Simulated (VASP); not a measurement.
# HfTaN2 (R-3m) in VASP: single point with PBEsol

Aim: the single point of HfTaN2 with PBEsol.

All numbers are computed with VASP 6.6.1; they aren't measurements. Logs are shortened: lines on timing, memory, paths and dates and some standing lists are left out, and cuts for length are marked.

## 1. The cell of the first run

Symmetry: R-3m, No. 166, trigonal system. Conventional cell: a = 3.173 Å, b = 3.173 Å, c = 15.403 Å, α = 90.00°, β = 90.00°, γ = 120.00°. Within 3.0 Å of Hf (site symmetry -3m) lie 6 N at 2.23 Å. Within 3.0 Å of Ta (site symmetry -3m) lie 6 N at 2.24 Å. Within 3.0 Å of N (site symmetry 3m) lie 3 Hf at 2.23 Å and 3 Ta at 2.24 Å.

## 2. Single point, PBEsol

Input file INCAR:

```
SYSTEM = HfTaN2
PREC = Accurate ; ENCUT = 520
EDIFF = 1E-6 ; ISMEAR = -1
SIGMA = 0.05 ; LREAL = .False.
LASPH = .True. ; NELM = 60
ALGO = Normal ; ISIF = 2
LWAVE = .False. ; LCHARG = .False.
GGA = PS ; NBANDS = 24
```

Input file KPOINTS:

```
Automatic mesh
0
Gamma
  8 8 8
  0 0 0
```

Input file POSCAR:

```
HfTaN2
1.0
    1.5863160000      0.9158600000      5.1343890000
   -1.5863160000      0.9158600000      5.1343890000
    0.0000000000     -1.8317200000      5.1343890000
Hf Ta N
1 1 2
Direct
    0.0000000000      0.0000000000      0.0000000000
    0.5000000000      0.5000000000      0.5000000000
    0.2502980000      0.2502980000      0.2502980000
    0.7497020000      0.7497020000      0.7497020000
```

Potentials or basis: VASP PAW PBE potentials, release 64 (Hf_pv, Ta_pv, N).

Started as:

```console
cat potpaw_PBE.64/Hf_pv/POTCAR potpaw_PBE.64/Ta_pv/POTCAR potpaw_PBE.64/N/POTCAR > POTCAR
mpirun -np 1 vasp_std > vasp.out
```

OUTCAR:

```text
SYSTEM = HfTaN2
   PREC = Accurate
   ENCUT = 520
   EDIFF = 1E-6
   ISMEAR = -1
   LREAL = .False.
   LASPH = .True.
   NELM = 60
   ISIF = 2
   GGA = PS

 ion  position               nearest neighbor table
   1  0.000  0.000  0.000-   4 2.23   4 2.23   3 2.23   3 2.23   4 2.23   3 2.23   2 3.15   2 3.15
                             2 3.15   2 3.15   2 3.15   2 3.15
   2  0.500  0.500  0.500-   3 2.24   3 2.24   4 2.24   4 2.24   3 2.24   4 2.24   1 3.15   1 3.15
                             1 3.15   1 3.15   1 3.15   1 3.15
   3  0.250  0.250  0.250-   1 2.23   1 2.23   1 2.23   2 2.24   2 2.24   2 2.24
   4  0.750  0.750  0.750-   1 2.23   1 2.23   1 2.23   2 2.24   2 2.24   2 2.24

  LATTYP: Found a trigonal (rhomboedric) cell.
 ALAT       =     5.4513437238
 COS(alpha) =     0.8306433352

  Lattice vectors:

 A1 = (   1.5863160000,   0.9158600000,   5.1343890000)
 A2 = (  -1.5863160000,   0.9158600000,   5.1343890000)
 A3 = (   0.0000000000,  -1.8317200000,   5.1343890000)

Analysis of symmetry for initial positions (statically):
=====================================================================
 Subroutine PRICEL returns:
 Original cell was already a primitive cell.

 Routine SETGRP: Setting up the symmetry group for a
 trigonal (rhombohedral) supercell.

 Subroutine GETGRP returns: Found 12 space group operations
 (whereof 12 operations were pure point group operations)
 out of a pool of 12 trial point group operations.

The static configuration has the point symmetry D_3d.

Analysis of symmetry for dynamics (positions and initial velocities):
=====================================================================
 Subroutine PRICEL returns:
 Original cell was already a primitive cell.

 Routine SETGRP: Setting up the symmetry group for a
 trigonal (rhombohedral) supercell.

 Subroutine GETGRP returns: Found 12 space group operations
 (whereof 12 operations were pure point group operations)
 out of a pool of 12 trial point group operations.

The dynamic configuration has the point symmetry D_3d.

 Subroutine INISYM returns: Found 12 space group operations
 (whereof 12 operations are pure point group operations),
 and found     1 'primitive' translations

----------------------------------------------------------------------------------------

                                     Primitive cell

  volume of cell :      44.7568

  direct lattice vectors                    reciprocal lattice vectors
     1.586316000  0.915860000  5.134389000     0.315195711  0.181978323  0.064921714
    -1.586316000  0.915860000  5.134389000    -0.315195711  0.181978323  0.064921714
     0.000000000 -1.831720000  5.134389000     0.000000000 -0.363956645  0.064921714

  length of vectors
     5.451343724  5.451343724  5.451343739     0.369701603  0.369701603  0.369701594

  position of ions in fractional coordinates (direct lattice)
     0.000000000  0.000000000  0.000000000
     0.500000000  0.500000000  0.500000000
     0.250298000  0.250298000  0.250298000
     0.749702000  0.749702000  0.749702000

  ion indices of the primitive-cell ions
   primitive index   ion index
                 1           1
                 2           2
                 3           3
                 4           4

----------------------------------------------------------------------------------------

 KPOINTS: Automatic mesh

Automatic generation of k-mesh.
 Grid dimensions read from file:
 generate k-points for:    8    8    8

 Generating k-lattice:

  Cartesian coordinates                     Fractional coordinates (reciprocal lattice)
     0.039399464  0.022747290  0.008115214     0.125000000  0.000000000  0.000000000
    -0.039399464  0.022747290  0.008115214     0.000000000  0.125000000  0.000000000
     0.000000000 -0.045494581  0.008115214     0.000000000  0.000000000  0.125000000

  Length of vectors
     0.046212700  0.046212700  0.046212699

  Shift w.r.t. Gamma in fractional coordinates (k-lattice)
     0.000000000  0.000000000  0.000000000

 Subroutine IBZKPT returns following result:
 ===========================================

 Found     65 irreducible k-points:

 Following reciprocal coordinates:
            Coordinates               Weight
  0.000000  0.000000  0.000000      1.000000
  0.125000  0.000000 -0.000000      6.000000
  0.250000  0.000000 -0.000000      6.000000
  0.375000  0.000000  0.000000      6.000000
  0.500000  0.000000 -0.000000      3.000000
  0.125000  0.125000 -0.000000      6.000000
[... 16 lines left out ...]
  0.250000  0.125000  0.125000      6.000000
  0.375000  0.125000  0.125000      6.000000
 [... further k-points ...]
   k-points           NKPTS =     65   k-points in BZ     NKDIM =     65   number of bands    NBANDS=     24
   number of dos      NEDOS =    301   number of ions     NIONS =      4
   total plane-waves  NPLWV =  74088
   dimension x,y,z NGX =    42 NGY =   42 NGZ =   42
   dimension x,y,z NGXF=    84 NGYF=   84 NGZF=   84
   ions per type =               1   1   2
   NGX,Y,Z   is equivalent  to a cutoff of  12.81, 12.81, 12.81 a.u.
   NGXF,Y,Z  is equivalent  to a cutoff of  25.62, 25.62, 25.62 a.u.
 SYSTEM =  HfTaN2
   PREC   = accura    normal or accurate (medium, high low for compatibility)
   ISTART =      0    job   : 0-new  1-cont  2-samecut
   ICHARG =      2    charge: 1-file 2-atom 10-const
   ISPIN  =      1    spin polarized calculation?
   LNONCOLLINEAR =      F non collinear calculations
   LSORBIT =      F    spin-orbit coupling
   LASPH  =      T    aspherical Exc in radial PAW
   ENCUT  =  520.0 eV  38.22 Ry    6.18 a.u.  10.14 10.14 10.14*2*pi/ulx,y,z
   NELM   =     60;   NELMIN=  2; NELMDL= -5     # of ELM steps
   EDIFF  = 0.1E-05   stopping-criterion for ELM
   LREAL  =      F    real-space projection
   EDIFFG = 0.1E-04   stopping-criterion for IOM
   NSW    =      0    number of steps for IOM
   IBRION =     -1    ionic relax: 0-MD 1-quasi-New 2-CG
   NFREE  =      0    steps in history (QN), initial steepest desc. (CG)
   ISIF   =      2    stress and relaxation
   ISYM   =      2    0-nonsym 1-usesym 2-fastsym
   POTIM  = 0.5000    time-step for ionic-motion
   TEBEG  =    0.0;   TEEND  =   0.0 temperature during run
   PSTRESS=    0.0 pullay stress
   NELECT =      31.0000    total number of electrons
   NUPDOWN=      -1.0000    fix difference up-down
   EMIN   =  10.00;   EMAX   =-10.00  energy-range for DOS
   EFERMI =   0.00;   METHOD = LEGACY
   ISMEAR =    -1;   SIGMA  =   0.05  broadening in eV -4-tet -1-fermi 0-gaus
   EFERMI_NEDOS =   21; number of points for ismear=-14 and -15
   IALGO  =     38    algorithm
   IMIX   =      4    mixing-type and parameters
     AMIX     =   0.40;   BMIX     =  1.00
     AMIX_MAG =   1.60;   BMIX_MAG =  1.00
  volume/ion in A,a.u.               =      11.19        75.51
  Fermi-wavevector in a.u.,A,eV,Ry     =   1.448469  2.737209 28.545862  2.098062
  Thomas-Fermi vector in A             =   2.566306
   LORBIT       =      0    0 simple, 1 ext, 2 COOP (PROOUT), +10 PAW based schemes
   GGA     = PS    functional components
   LHFCALC =     F    Hartree Fock is set to
   AEXX    =    0.0000 exact exchange contribution
   IVDW    =     0    specifies the selected vdW correction
   LEPSILON=     F    determine dielectric tensor
   LRPA    =     F    only Hartree local field effects (RPA)
 non-spin polarized calculation
  energy-cutoff  :      520.00
  volume of cell :       44.76
 maximum number of plane-waves:      1220
 NGX is ok and might be reduce to    42
   NGX = 21   NGY = 21   NGZ = 21

 number of electron      31.0000002 magnetization

 Free energy of the ion-electron system (eV)
  ---------------------------------------------------
  ext. energy  EPLUGINS =         0.00000000
  ---------------------------------------------------
  free energy    TOTEN  =       -46.29947898 eV

  energy without entropy =      -46.29051968  energy(sigma->0) =      -46.29499933

 E-fermi :   8.6397     XC(G=0): -13.1809

 val. band max:        8.6296607001   @ k =   0.2500   0.1250   0.1250
 cond. band min:       8.6525887479   @ k =   0.5000   0.3750   0.3750
 fundamental gap:      0.0229280478
 Fermi energy:         8.6396991460

 k-point     1 :       0.0000    0.0000    0.0000
  band No.  band energies     occupation
      1     -27.2754      2.00000
      2     -26.9622      2.00000
      3     -26.9622      2.00000
      4     -23.0913      2.00000
      5     -22.6344      2.00000
      6     -22.6344      2.00000
[... 16 lines left out ...]
     23      11.6065      0.00000
     24      12.7065      0.00000

 k-point     2 :       0.1250    0.0000   -0.0000
  band No.  band energies     occupation
      1     -27.2550      2.00000
      2     -27.0410      2.00000
      3     -26.9794      2.00000
      4     -23.0754      2.00000
      5     -22.7573      2.00000
      6     -22.6598      2.00000
[... 16 lines left out ...]
     23      11.7984      0.00000
     24      14.1371      0.00000

 k-point     3 :       0.2500    0.0000   -0.0000
  band No.  band energies     occupation
      1     -27.2289      2.00000
      2     -27.2033      2.00000
      3     -27.0209      2.00000
      4     -23.0505      2.00000
      5     -23.0262      2.00000
      6     -22.7205      2.00000
[... 16 lines left out ...]
     23      13.5075      0.00000
     24      15.0866      0.00000

 k-point     4 :       0.3750    0.0000    0.0000
  band No.  band energies     occupation
      1     -27.4068      2.00000
      2     -27.1552      2.00000
      3     -27.0620      2.00000
      4     -23.3109      2.00000
      5     -22.9922      2.00000
      6     -22.7804      2.00000
[... 16 lines left out ...]
     23      13.7010      0.00000
     24      15.6239      0.00000

 k-point     5 :       0.5000    0.0000   -0.0000
  band No.  band energies     occupation
      1     -27.4794      2.00000
      2     -27.1346      2.00000
      3     -27.0789      2.00000
      4     -23.4179      2.00000
      5     -22.9744      2.00000
      6     -22.8049      2.00000
[... 451 lines left out ...]
 k-point    22 :       0.1250    0.1250    0.1250
  band No.  band energies     occupation
      1     -27.2707      2.00000
      2     -26.9621      2.00000
      3     -26.9621      2.00000
      4     -23.1022      2.00000
      5     -22.6346      2.00000
      6     -22.6346      2.00000
[... 16 lines left out ...]
     23      11.3793      0.00000
     24      13.2400      0.00000

 k-point    23 :       0.2500    0.1250    0.1250
  band No.  band energies     occupation
      1     -27.2487      2.00000
      2     -27.0414      2.00000
      3     -26.9793      2.00000
      4     -23.0897      2.00000
      5     -22.7564      2.00000
      6     -22.6602      2.00000
[... 16 lines left out ...]
     23      12.7075      0.00000
     24      13.9446      0.00000

 k-point    24 :       0.3750    0.1250    0.1250
  band No.  band energies     occupation
      1     -27.2314      2.00000
      2     -27.1972      2.00000
      3     -27.0208      2.00000
      4     -23.0484      2.00000
      5     -23.0364      2.00000
      6     -22.7209      2.00000
[... 16 lines left out ...]
     23      12.8184      0.00000
     24      15.8313      0.00000

 [... further k-points ...]
[... 5 lines left out ...]
  --------------------------------------------------------------------------------------
  -------------------------------------------------------------------------------------
  Total       -2.7309719     -2.7309720     -1.9835508      0.0000000      0.0000000      0.0000000
  in kB      -97.7617555    -97.7617620    -71.0060091      0.0000000      0.0000000      0.0000000
  external PRESSURE =     -88.8431755 kB  Pullay stress =       0.0000000 kB

 VOLUME and BASIS-vectors are now :
 -----------------------------------------------------------------------------
  energy-cutoff  :      520.00
  volume of cell :       44.76
      direct lattice vectors                 reciprocal lattice vectors
     1.586316000  0.915860000  5.134389000     0.315195711  0.181978323  0.064921714
    -1.586316000  0.915860000  5.134389000    -0.315195711  0.181978323  0.064921714
     0.000000000 -1.831720000  5.134389000     0.000000000 -0.363956645  0.064921714

 POSITION                                       TOTAL-FORCE (eV/Angst)
 -----------------------------------------------------------------------------------
      0.00000      0.00000      0.00000         0.000000      0.000000      0.000000
      0.00000      0.00000      7.70158         0.000000      0.000000      0.000000
      0.00000      0.00000      3.85538         0.000000      0.000000     -0.142744
      0.00000      0.00000     11.54779         0.000000      0.000000      0.142744
 -----------------------------------------------------------------------------------
    total drift:                               -0.000000     -0.000000      0.000000

  FREE ENERGIE OF THE ION-ELECTRON SYSTEM (eV)
  ---------------------------------------------------
  free  energy   TOTEN  =       -46.2994789847 eV

  energy  without entropy=      -46.2905196785  energy(sigma->0) =      -46.29499933
```

Wall time 2 min (1 thread of Intel Xeon Platinum 8488C (Sapphire Rapids), shared host); peak memory 0.29 GiB.

Results:

```yaml
Free_energy: -46.2995 eV
Pressure: -8.9 GPa
Largest_force: 0.143 eV/Å
```

Forces in eV/Å, atoms in the order of the input:
```
Hf   0.000  0.000  0.000
Ta   0.000  0.000  0.000
N    0.000  0.000 -0.143
N    0.000  0.000  0.143
```

Stress tensor (GPa, compression positive):
```
-9.78  0.00  0.00
 0.00 -9.78  0.00
 0.00  0.00 -7.10
```

Levels at points of the mesh, in eV from the Fermi level:
| k point | band 11 | band 12 | band 13 | band 14 | band 15 | band 16 | band 17 | band 18 | band 19 | band 20 |
| --- | --- | --- | --- | --- | --- | --- | --- | --- | --- | --- |
| (0.00, 0.00, 0.00) | -6.84 | -3.35 | -3.35 | -3.30 | -1.35 | -1.35 | -1.19 | 0.94 | 0.94 | 1.60 |
| (0.50, 0.00, 0.00) | -6.23 | -6.19 | -5.73 | -5.58 | -1.69 | -0.83 | 2.53 | 2.57 | 3.85 | 4.38 |
| (0.50, 0.50, 0.00) | -6.72 | -5.95 | -4.60 | -4.11 | -4.06 | 2.31 | 2.33 | 2.90 | 2.98 | 4.10 |
| (0.50, 0.50, 0.50) | -5.75 | -5.75 | -5.46 | -5.46 | -0.54 | -0.19 | -0.19 | 0.34 | 1.13 | 1.13 |

Caveat: the PAW data sets were made with another functional, which shifts forces and pressure a little; spin-orbit coupling is left out, which moves the levels of the heavy elements.
